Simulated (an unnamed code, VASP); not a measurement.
# AlH3 (Fd-3m): VASP beside the unnamed code, part 3 of 3

One calculation is typed for both programs; each brings its own data sets. How far apart do they land? Of the first pair: The cell is taken from a series of runs on this material, whose earlier steps may have relaxed, scaled, displaced or heated it; both programs get it as it stands.

VASP 6.6.1 and the unnamed code.

So far. Step 5 (VASP: single point, PBEsol, pair 2): The run ends at a pressure of -0.49 GPa, with forces up to 0.0077 eV/Å.

## (9) VASP: single point, PBEsol, start cell, pair 3

Level of this step: PBEsol; plane waves and PAW (Al, H) (VASP).

The same cell, functional, mesh and smearing now go to VASP, with its own data sets.

INCAR reads:

```
SYSTEM = AlH3
PREC = Accurate
ENCUT = 400
EDIFF = 1E-06
NELM = 120
ISMEAR = -1
SIGMA = 0.01
LREAL = Auto
ALGO = Normal
GGA = PS
NBANDS = 96
LORBIT = 11
LWAVE = .FALSE.
LCHARG = .FALSE.
ISIF = 2
ISYM = 0
LASPH = .TRUE.
GGA_COMPAT = .FALSE.
EFERMI = MIDGAP
NCORE = 2
```

POSCAR reads:

```
AlH3
1.0
    9.0210275760      0.0000000000      0.0000000000
    0.0000000000      9.0210275760      0.0000000000
    0.0000000000      0.0000000000      9.0210275760
Al H
16 48
Direct
    0.1327766698      0.3735172043      0.8710037669
    0.1179217103      0.8787981118      0.3712428514
    0.6167594493      0.3720630462      0.3735464692
    0.6256279512      0.8766624349      0.8663117294
    0.3743626734      0.1322346030      0.8699108759
    0.3820817497      0.6301339789      0.3735388205
    0.8778239434      0.1333207320      0.3738022051
    0.8814801787      0.6206872724      0.8792488365
    0.3749052945      0.3770409714      0.6163703584
    0.3778130564      0.8831902943      0.1230895251
    0.8822906185      0.3711648115      0.1217163999
    0.8736725316      0.8668856108      0.6216775143
    0.1277109498      0.1215922455      0.6172745791
    0.1254040064      0.6312022607      0.1186743961
    0.6308810113      0.1258724675      0.1184199905
    0.6305300535      0.6191170521      0.6213320991
    0.9928495951      0.9953085167      0.3009527437
    0.9915556183      0.4975386631      0.8021684824
    0.4973311479      0.9986695529      0.7949475755
    0.5081913298      0.5019039086      0.3061137965
    0.9913416737      0.0011456566      0.6982384154
    0.0010068698      0.4974994215      0.2051492454
    0.4940923817      0.0027345000      0.1906786101
    0.4952278399      0.4929933938      0.6940972020
    0.0014316551      0.3120256508      0.9993331137
    0.0034328683      0.7965927318      0.4953221750
    0.4921693191      0.3072416060      0.5013350155
    0.5025162557      0.7956075890      0.0036264161
    0.9988548976      0.2048962809      0.5031884629
    0.0040213822      0.6930385643      0.9929955873
    0.4979423865      0.1880964209      0.9993856576
    0.5051198394      0.6976996741      0.4928282241
    0.3066679463      0.9965608131      0.9925522897
    0.3059538369      0.4918505084      0.4977233427
    0.8024247725      0.0028575459      0.5083495158
    0.7958393808      0.5022687229      0.9957754258
    0.1930842119      0.9979379289      0.4921697625
    0.1982372834      0.5048609997      0.0072562687
    0.7029701380      0.9938810740      0.0013775593
    0.7033389430      0.4984122886      0.5056619062
    0.2429754240      0.2553149273      0.9456748611
    0.2586144406      0.7518499354      0.4477077546
    0.7574995135      0.2453846839      0.4456515587
    0.7428783410      0.7447950850      0.9476143297
    0.2438082559      0.2462474459      0.5584203083
    0.2441738462      0.7510182119      0.0466914657
    0.7511740700      0.2585775268      0.0552207601
    0.7535048466      0.7580809328      0.5522705654
    0.2578310487      0.4443970453      0.7465340221
    0.2457138038      0.9453143700      0.2423611924
    0.7489765377      0.4552388257      0.2478325203
    0.7514385632      0.9461532988      0.7412664404
    0.2516549230      0.0612488982      0.7535649285
    0.2544737815      0.5471057436      0.2545021596
    0.7433423680      0.0474606686      0.2495206872
    0.7433433657      0.5508424576      0.7446804639
    0.4554875778      0.2499667561      0.7511979032
    0.4433134658      0.7457573922      0.2429877286
    0.9403344495      0.2463683856      0.2549926802
    0.9393871074      0.7544966405      0.7477784480
    0.0507925506      0.2583972813      0.7513591931
    0.0617108190      0.7520159918      0.2480441370
    0.5519636159      0.2586719728      0.2487129078
    0.5500384472      0.7479737694      0.7579941356
```

KPOINTS reads:

```
Points of the shifted mesh
1
Reciprocal
 0.2500000000  0.2500000000  0.2500000000 1
```

PAW data sets: Al and H (PBE family, release 64).

The run is started by

```sh
> mpirun -np 8 vasp_std
```

Numbers of over 12 decimals in the logs are rounded to 6 here.

Log:

```text
[... set-up lines as in an earlier step ...]
 entering main loop
       N       E                     dE             d eps       ncg     rms          rms(c)
DAV:   1     0.808286393814E+02    0.80829E+02   -0.28531E+04   192   0.641E+02
DAV:   2    -0.212319502340E+03   -0.29315E+03   -0.27507E+03   224   0.125E+02
DAV:   3    -0.233600711281E+03   -0.21281E+02   -0.21104E+02   240   0.338E+01
DAV:   4    -0.233986122151E+03   -0.38541E+00   -0.38523E+00   240   0.489E+00
[...]
DAV:  13    -0.221581447841E+03   -0.35907E-04   -0.33240E-05   216   0.161E-02    0.696E-03
DAV:  14    -0.221581449306E+03   -0.14648E-05   -0.18124E-06   200   0.395E-03    0.648E-03
DAV:  15    -0.221581450169E+03   -0.86251E-06   -0.92619E-07   160   0.313E-03
   1 F= -.22158145E+03 E0= -.22158145E+03  d E =0.000000E+00
```

Hardware: 8 MPI ranks of Intel Xeon Platinum 8259CL at 2.50GHz (Skylake/Cascade Lake), shared host.

OUTCAR, selected parts (step 9):

```text
  Total       -0.5367304     -0.1970548      0.0882853     -0.8823764      1.1391742      0.5052105
  in kB       -1.1713825     -0.4300605      0.1926774     -1.9257345      2.4861808      1.1025923
  external PRESSURE =      -0.4695886 kB  Pullay stress =       0.0000000 kB

 POSITION                                       TOTAL-FORCE (eV/Angst)
 -----------------------------------------------------------------------------------
      1.19778      3.36951      7.85735        -0.667172      1.061115     -0.136152
      1.06378      7.92766      3.34899         0.765997     -0.625913      0.051570
      5.56380      3.35639      3.36977         1.463632      0.411013      0.338555
      5.64381      7.90840      7.81502        -0.014920     -0.155440      0.591504
      3.37714      1.19289      7.84749         0.245769     -0.505745      0.275981
      3.44677      5.68446      3.36970        -0.801895     -0.551455     -0.192357
      7.91887      1.20269      3.37208        -0.518134     -1.710004      0.655114
      7.95186      5.59924      7.93173        -1.315516      0.431534     -0.576204
      3.38203      3.40130      5.56029        -0.217945     -0.409213      1.006514
      3.40826      7.96728      1.11039        -0.270749     -1.147495     -0.511905
      7.95917      3.34829      1.09801        -0.705332      1.269993      0.698255
      7.88142      7.82020      5.60817         0.553581      1.148709     -0.073360
      1.15208      1.09689      5.56845        -0.977813     -0.149723      1.032982
      1.13127      5.69409      1.07056         0.258264     -0.689864      1.109143
[...]
-----------------------------------------------------------------------------------
    total drift:                                0.005642      0.003770     -0.003216

  FREE ENERGIE OF THE ION-ELECTRON SYSTEM (eV)
  ---------------------------------------------------
  free  energy   TOTEN  =      -221.5814501688 eV

  energy  without entropy=     -221.5814501688  energy(sigma->0) =     -221.58145017

[... 2 further parts left out ...]
```

The run ends at a pressure of -0.05 GPa, with forces up to 1.9 eV/Å.

## (10) Side by side

Forces on 10 of the 64 atoms, those with the largest forces and the largest differences (eV/Å; atoms numbered as in POSCAR):

| atom | unnamed code x, y, z | VASP x, y, z |
| --- | --- | --- |
| Al3 | 1.458, 0.414, 0.330 | 1.464, 0.411, 0.339 |
| Al7 | -0.519, -1.704, 0.657 | -0.518, -1.710, 0.655 |
| Al8 | -1.315, 0.428, -0.573 | -1.316, 0.432, -0.576 |
| Al11 | -0.704, 1.271, 0.697 | -0.705, 1.270, 0.698 |
| Al13 | -0.976, -0.147, 1.029 | -0.978, -0.150, 1.033 |
| Al14 | 0.263, -0.687, 1.105 | 0.258, -0.690, 1.109 |
| H34 | -0.172, 0.657, -0.566 | -0.179, 0.664, -0.573 |
| H43 | -0.956, 0.787, 0.130 | -0.965, 0.794, 0.136 |
| H48 | -0.851, -0.918, -0.346 | -0.857, -0.923, -0.352 |
| H56 | 0.666, 0.000, 0.661 | 0.673, -0.004, 0.670 |

The forces differ by 4.4 meV/Å r.m.s., which is 0.9 % of the r.m.s. force of 0.493 eV/Å (both taken over all components).

## (11) Outcome

```yaml
difference_in_gap_on_the_k_mesh_single_point_pbesol_pair_1: 9.9e-4 eV
difference_in_gap_on_the_k_mesh_single_point_pbesol_pair_2: 0.0010 eV
r_m_s_force_difference_single_point_pbesol_start_cell_pair_3: 0.89 % of the r.m.s. force
```

**Reading.** The r.m.s. force difference is 0.89 % of the r.m.s. force (single point, PBEsol, start cell, pair 3), within the 3 % picked in this series as the mark of a large difference. 1 further pair of this series is not shown here. How closely two codes agree says nothing of how well the functional describes the real material.

[Lines on the potential files, build, host, timing and source positions are cut from VASP's logs without a mark.]

[Logs are printed without paths, hosts, clocks, repeated set-up lines and the standing remarks that a program may print on its own settings, such as how far it seeks lower states.]

[Hosts, paths, dates, database ids (printed as entryN), source tags and the programs' standing remarks are cut or masked in the printed files.]

[VASP runs that did not converge can be left out without a line of their own.]
